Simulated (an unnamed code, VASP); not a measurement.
# Cross-check of SrGa2 (P6/mmm) between VASP and the unnamed code, part 2 of 2

Aim: how closely do two programs agree when they are given the same cell, functional and k mesh? The cell is taken from a series of runs on this material, whose earlier steps may have relaxed, scaled, displaced or heated it; both programs get it as it stands.

VASP 6.6.1 and the unnamed code.

So far: Set-up; VASP: relaxation of cell and atoms, LDA.

## Step 3: unnamed code: relaxation of cell and atoms, LDA

Level of this step: the unnamed code beside VASP: Kohn-Sham DFT, plane waves, LDA (unnamed code).

The unnamed code runs on its default PAW (the set named soft_2) files.

The same cell, functional (in two slightly different forms), mesh and smearing now go to the unnamed code.

Input file input.yaml:

```yaml
crystal:
  lattice:
    - [4.3078587, 0.0, 0.0]
    - [-2.1539294, 3.7307151, 0.0]
    - [0.0, 0.0, 4.8005443]
  atoms:
    - { symbol: Sr, position: [0.0, 0.0, 0.0] }
    - { symbol: Ga, position: [0.33333333, 0.66666667, 0.5] }
    - { symbol: Ga, position: [0.66666667, 0.33333333, 0.5] }
basis:
  ecutwfc: 420
  xc_grid: 2
hamiltonian:
  xc: lda
kpoints:
  mp_grid: { grid: [10, 10, 8] }
scf:
  occupations: { method: fermi_dirac, width: 0.05 }
  max_iter: 150
output:
  forces: true
  stress: true
relax:
  f_tol: 0.01
  max_steps: 60
  cell: {}
checkpoint:
  write: "../lda.run"
  compress: false
  write_wavefunctions: false
  write_every: 100000
```

Command:

```bash
$ dft run input.yaml --threads 1 --pin off --max-ram 2355MiB --backend cpu --events-out ev --progress --plain --runs-dir out
```

Numbers of over 12 decimals in the logs are rounded to 6 here.

The log of the run:

```text
Engine: dft, x86_64-unknown-linux-gnu
Pseudopotentials: kind: paw
Pseudopotential: Sr, paw, valence charge 10, recommended cutoff 420 eV (normal), Sr.paw
Pseudopotential: Ga, paw, valence charge 13, recommended cutoff 420 eV (normal), Ga.paw
Functional definition: SPW92
  exchange = slater_x
  correlation = pw_c
Crystal: 3 atoms, lattice volume = 77.151 Å³
Basis set: ecut = 420 eV, 1499 PW (Γ), exchange–correlation on 60×60×72 points (8 copies of the dense FFT grid, shifted against one another)
Bands: 22, of which v1, the nominal top of the filled ones, is band 18 counted from 1 (17 counted from 0)
Symmetry: 24 space group operations
Space group: P6/mmm (ITA 191), of the structure as read, at distance tolerance 4.3e-5 Å
k-points: 70 of 800
Non-local potential: Sr, projectors of the file, l = 0: 3, l = 1: 2, l = 2: 2
Non-local potential: Ga, projectors of the file, l = 0: 2, l = 1: 2, l = 2: 3, l = 3: 1
PAW form: soft (Blöchl's): semilocal exchange-correlation on the pseudo side does not see the compensation charge
PAW frozen core: Sr, regenerated for the run's functional, and the local potential with it (the file was generated under x = pbe(κ = 0.804, μ = 0.219515), c = pbe(β = 0.066725))
PAW frozen core: Ga, regenerated for the run's functional, and the local potential with it (the file was generated under x = pbe(κ = 0.804, μ = 0.219515), c = pbe(β = 0.066725))
PAW one-centre angular grid: Sr, 110 points (default); XC on 64 Gauss nodes
PAW one-centre angular grid: Ga, 590 points (default); XC on 64 Gauss nodes
Initial density: superposition of atomic densities (neutral atoms: chi_scale 0, normalization atom), corrected by the library's trained network
Initial wavefunctions: pseudopotential atomic-orbital guess
Functional: x = slater, c = lda
SCF iter   1: F=—  HF=-10859.883867 eV  |F-HF|=—  |Δ(HF+E_count)|=         —  Δρ=6.44e-3  dr2=3.08e-2  ethr=1.77e-3  ⟨swp⟩=7.0  Hψ=8356  notcnv=0
preconditioner: auto → Kerker (q_TF=auto, 2.403 Å⁻¹)  [metal: Δε(μ)=0.084 eV  Ē_g=15.226 eV  σ=0.050 eV  W_gap=0.39  n_scr=20 (ndim 8)  ℏωp=24.7 eV  f_vac=0.000  D(μ)=0.77/eV (n_scr^D=2)]
SCF iter   2: F=—  HF=-10859.878905 eV  |F-HF|=—  |Δ(HF+E_count)|=   4.96e-3  Δρ=3.40e-3  dr2=1.22e-2  ethr=8.56e-5  ⟨swp⟩=1.4  Hψ=2142  notcnv=0
SCF iter   3: F=—  HF=-10859.875530 eV  |F-HF|=—  |Δ(HF+E_count)|=   3.38e-3  Δρ=7.06e-4  dr2=1.29e-3  ethr=3.40e-5  ⟨swp⟩=2.0  Hψ=2000  notcnv=0
SCF iter   4: F=—  HF=-10859.875139 eV  |F-HF|=—  |Δ(HF+E_count)|=   3.91e-4  Δρ=5.53e-4  dr2=3.77e-4  ethr=3.59e-6  ⟨swp⟩=2.0  Hψ=2502  notcnv=0
SCF iter   5: F=—  HF=-10859.875028 eV  |F-HF|=—  |Δ(HF+E_count)|=   1.11e-4  Δρ=2.24e-4  dr2=6.22e-5  ethr=1.05e-6  ⟨swp⟩=2.0  Hψ=2666  notcnv=0
SCF iter   6: F=—  HF=-10859.875001 eV  |F-HF|=—  |Δ(HF+E_count)|=   2.62e-5  Δρ=9.34e-5  dr2=1.04e-5  ethr=1.73e-7  ⟨swp⟩=2.0  Hψ=2514  notcnv=0
SCF iter   7: F=—  HF=-10859.874999 eV  |F-HF|=—  |Δ(HF+E_count)|=   2.85e-6  Δρ=1.44e-5  dr2=3.56e-7  ethr=2.89e-8  ⟨swp⟩=3.0  Hψ=2773  notcnv=0
SCF iter   8: F=-10859.874998 eV  HF=-10859.874999 eV  |F-HF|=3.27e-8  |Δ(HF+E_count)|=   6.91e-8  Δρ=4.30e-6  dr2=3.85e-8  ethr=2.78e-10  ⟨swp⟩=5.0  Hψ=5853  notcnv=0
SCF 1 converged in 8 iterations: F = -10859.874998 eV  dr2 = 3.85e-8
  greatest PAW one-centre occupation: 0.994 electrons in one spin orbital (limit 2), on the Ga atom at site 2 (counted from 0), in its partial waves of l = 2
relax step   1: F+E_penalty+E_count = -10859.87499848 eV  Δ(F+E_penalty+E_count) = +0.000e0 eV  max|allowed force component| = 1.850e-16 eV/Å  Δτ_max = 0.0000 Å  P = -2.960 GPa  Ω = 77.151 Å³  (8 SCF iters, dr2 threshold 1.00e-7 eV, accepted)
[...]
relax step   2: F+E_penalty+E_count = -10859.92671479 eV  Δ(F+E_penalty+E_count) = -5.172e-2 eV  max|allowed force component| = 1.789e-16 eV/Å  Δτ_max = 0.0000 Å  P = -0.632 GPa  Ω = 72.780 Å³  energy of the carried Pulay correction = +3.917e-4 eV  (7 SCF iters, dr2 threshold 3.00e-7 eV, accepted)
[...]
relax step   3: F+E_penalty+E_count = -10859.92851968 eV  Δ(F+E_penalty+E_count) = -1.805e-3 eV  max|allowed force component| = 1.172e-16 eV/Å  Δτ_max = 0.0000 Å  P = +0.074 GPa  Ω = 71.820 Å³  energy of the carried Pulay correction = +4.788e-4 eV  (5 SCF iters, dr2 threshold 3.00e-7 eV, accepted)
[...]
relax step   4: F+E_penalty+E_count = -10859.92853494 eV  Δ(F+E_penalty+E_count) = -1.525e-5 eV  max|allowed force component| = 1.480e-16 eV/Å  Δτ_max = 0.0000 Å  P = -0.002 GPa  Ω = 71.930 Å³  energy of the carried Pulay correction = +4.686e-4 eV  (5 SCF iters, dr2 threshold 1.56e-8 eV, accepted)
[...]
relax step   5: F+E_penalty+E_count = -10859.92807793 eV  Δ(F+E_penalty+E_count) = +4.570e-4 eV  max|allowed force component| = 2.035e-16 eV/Å  Δτ_max = 0.0000 Å  P = -0.002 GPa  Ω = 71.930 Å³  stress off target by 4.08e-3 GPa  SCF on the basis re-selected at this cell (its energy is not comparable with the rows above)  (6 SCF iters)
basis re-selected at this cell: Δ(F+E_penalty+E_count) = +4.570e-4 eV, ΔP = -0.000 GPa vs the last step (what re-selecting the basis moved, of the pressure what is left beyond the Pulay correction that the steps carried, after the strain that the cell walked since its last selection, with what the two solves' SCF thresholds leave and, on support functions, any second-order correction that the steps lacked; it is no measure of the basis error at this ecutwfc). The dense FFT grid was sized anew with the basis: this SCF ran on 30×30×32 points, the steps before it on 30×30×36, so part of this shift can come from that change (see relax.cell in the input reference). [rest of the remark cut]
SCF converged after 6 iterations
Free energy (F): -10859.928078 eV
Harris-Foulkes:  -10859.928078 eV  (|F-HF|=9.09e-12)
Internal energy: -10859.919739 eV  (E = F + TS)
E sigma→0 (E₀):  -10859.923909 eV
Entropy (-TS):   -0.008339 eV (-2.780 meV/atom)
Fermi energy:    8.425264 eV
--- Per-component energies (eV) ---
  E_band       = -184.632357
  E_kinetic    = 479.879240
  E_local      = -4844.607487  (includes V_loc(G=0)·N_el)
  E_nonlocal   = 1053.831171
  E_hartree    = 2134.170725
  E_xc         = -311.306769
  E_vxc        = -281.528540  (∫ρ·V_xc dr)
  E_paw        = -6416.496537  (= ΣΔE_a)
  E_vpaw       = -860.548090  (= ΣTr[D̂ρ^β])
  E_aug_tail   = -0.000236  (compensation charges beyond the density's cutoff)
  E_ewald      = -2959.140941
  E_core_change = 3.751095  (= ΣΔE_core)
  E_smearing   = -0.008339  (= −TS)
  E_closure    = 0.000000  (closes the sum)
  Σ components = -10859.928078   (vs F -10859.928078, Δ=0.00e0)
--- Forces (eV/Å), atoms counted from 1 ---
  atom   1  Sr    -0.00000000     0.00000000     0.00000000
  atom   2  Ga    -0.00000000     0.00000000     0.00000000
  atom   3  Ga     0.00000000    -0.00000000    -0.00000000
  max |Σ_I F_I| component: 2.63e-31 eV/Å
--- Stress (GPa, compression-positive) ---
       -0.001010      -0.000000       0.000000
       -0.000000      -0.001010       0.000000
        0.000000       0.000000      -0.004080
  P = ⅓ Tr σ = -0.0020 GPa (-0.020 kbar)
--- Relaxed structure (4 steps of the walk, 4 accepted, 1 SCFs on fresh bases) ---
  F+E_penalty+E_count = -10859.92807793 eV   max|allowed force component| = 2.035e-16 eV/Å   (the final SCF, on the basis selected at the relaxed cell)
  cell:  # Å, volume = 71.9303 Å³
    - [4.241147, 2.8420471074352542e-8, 0]
    - [-2.120574, 3.672941, -3.700034889785681e-18]
    - [0, -4.761066193402688e-18, 4.617582]
  atoms:
    - { symbol: Sr, position: [0, 0, 0.0] }
    - { symbol: Ga, position: [0.333333, 0.666667, 0.500000] }
    - { symbol: Ga, position: [0.666667, 0.333333, 0.500000] }
```

It took 24 s on 1 thread of Intel Xeon Platinum 8175M at 2.50GHz (Skylake/Cascade Lake), shared host; peak memory 0.47 GiB.

In the SCF lines HF is the Harris–Foulkes energy and dr2 the Hartree energy of the density residual, in eV; the loop may stop once dr2 is under the threshold and the program's other checks hold. Hψ counts applications of the Hamiltonian.

## Step 4: Comparison

Known differences besides the potentials themselves: the two LDA forms differ slightly; the cutoff is 420 eV in the unnamed code and 600 eV in VASP; VASP's log shows a relativistic correction to its local exchange, the unnamed code's none; the unnamed code adds a Pulay correction to the stress that steers its cell, VASP none. Total energies have different zeros and are not compared.

The two programs side by side:

```csv
quantity,unnamed code,VASP,difference
volume (Å³),71.93,72.27,-0.47 %
"edge a after relaxation, in the typed setting (Å)",4.241,4.247,-0.13 %
"edge c after relaxation, in the typed setting (Å)",4.618,4.627,-0.20 %
```

## Step 5: Outcome

```json
{"difference in volume (relaxation of cell and atoms, LDA)": "-0.47 %"}
```

In words: The difference in volume is -0.47 % (relaxation of cell and atoms, LDA), within the 1.2 % picked in this series as the mark of a large difference, as far as the stopping tolerances let one tell. Such differences can come from data sets, numerical settings and the points named under the comparisons, not from the functional's error against experiment.

[Lines on the potential files, build, host, timing and source positions are cut from VASP's logs without a mark.]

[Logs are printed without paths, hosts, clocks, repeated set-up lines and the standing remarks that a program may print on its own settings, such as how far it seeks lower states.]

[Hosts, paths, dates, database ids (printed as entryN), source tags and the programs' standing remarks are cut or masked in the printed files.]

[VASP runs that did not converge can be left out without a line of their own.]
